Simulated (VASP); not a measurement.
## ScRu3: single point with PBE

The system is ScRu3.

```
Sc Ru
1.0
     3.92819   -0.00013    0.00023
     0.00001    3.93649    0.00030
     0.00003   -0.00011    7.83035
Sc Ru
2 6
Direct
  0.00003 0.99994 0.00000
  0.00000 0.99995 0.49989
  0.99991 0.49996 0.24995
  0.99999 0.50006 0.74996
  0.49991 0.00000 0.24999
  0.50008 0.00010 0.74993
  0.50002 0.50000 0.00003
  0.50005 0.49999 0.50026
```

```
Program                : VASP 6.6.1
Task                   : single point
Functional             : PBE
Potentials or basis    : VASP PAW PBE potentials, release 64 (Sc_sv, Ru_pv)
Cutoff                 : 500 eV
k mesh                 : 6 × 6 × 4
Occupations            : gaussian, width 0.2 eV
Spin                   : no spin polarisation
Dipole correction      : no
Further INCAR settings : ALGO = Normal; EDIFF = 1e-06; NBANDS = 63
```

```json
{
 "Pressure": "0.1 GPa",
 "Largest force": "0.009 eV/Å",
 "Band gap on the k mesh": "zero (bands 53 and 54 overlap by 0.97 eV)"
}
```

Forces in eV/Å, atoms in the order of the input:
```
Sc  -0.001  0.002 -0.001
Sc   0.001  0.002 -0.001
Ru   0.001  0.000  0.004
Ru   0.000 -0.002  0.003
Ru   0.001  0.000  0.002
Ru  -0.001 -0.001  0.005
Ru   0.000 -0.001 -0.003
Ru  -0.002  0.000 -0.008
```

Stress tensor (GPa, compression positive):
```
 0.24  0.00 -0.01
 0.00  0.03 -0.01
-0.01 -0.01  0.17
```

Levels at points of the mesh, in eV from the Fermi level:
| k point | band 52 | band 53 | band 54 | band 55 | band 56 | band 57 |
| --- | --- | --- | --- | --- | --- | --- |
| (0.00, 0.00, 0.00) | 0.66 | 0.70 | 0.94 | 1.83 | 2.26 | 2.26 |
| (0.50, 0.00, 0.00) | -0.58 | -0.20 | -0.18 | -0.11 | -0.08 | 0.13 |
| (0.00, 0.50, 0.00) | -0.59 | -0.19 | -0.18 | -0.11 | -0.08 | 0.12 |
| (0.50, 0.50, 0.00) | -0.48 | -0.12 | 0.11 | 0.19 | 1.08 | 1.64 |
| (0.00, 0.00, 0.50) | 0.36 | 0.70 | 0.70 | 1.17 | 1.17 | 1.59 |
| (0.50, 0.00, 0.50) | -0.12 | -0.05 | -0.04 | 0.19 | 0.20 | 0.55 |
| (0.00, 0.50, 0.50) | -0.13 | -0.05 | -0.05 | 0.20 | 0.20 | 0.55 |
| (0.50, 0.50, 0.50) | -0.26 | -0.25 | -0.25 | -0.21 | -0.21 | 0.51 |

Wall time 21 min on 1 thread of Oxide Virtual Turin-like Processor, on a shared host, peak memory 0.45 GiB.
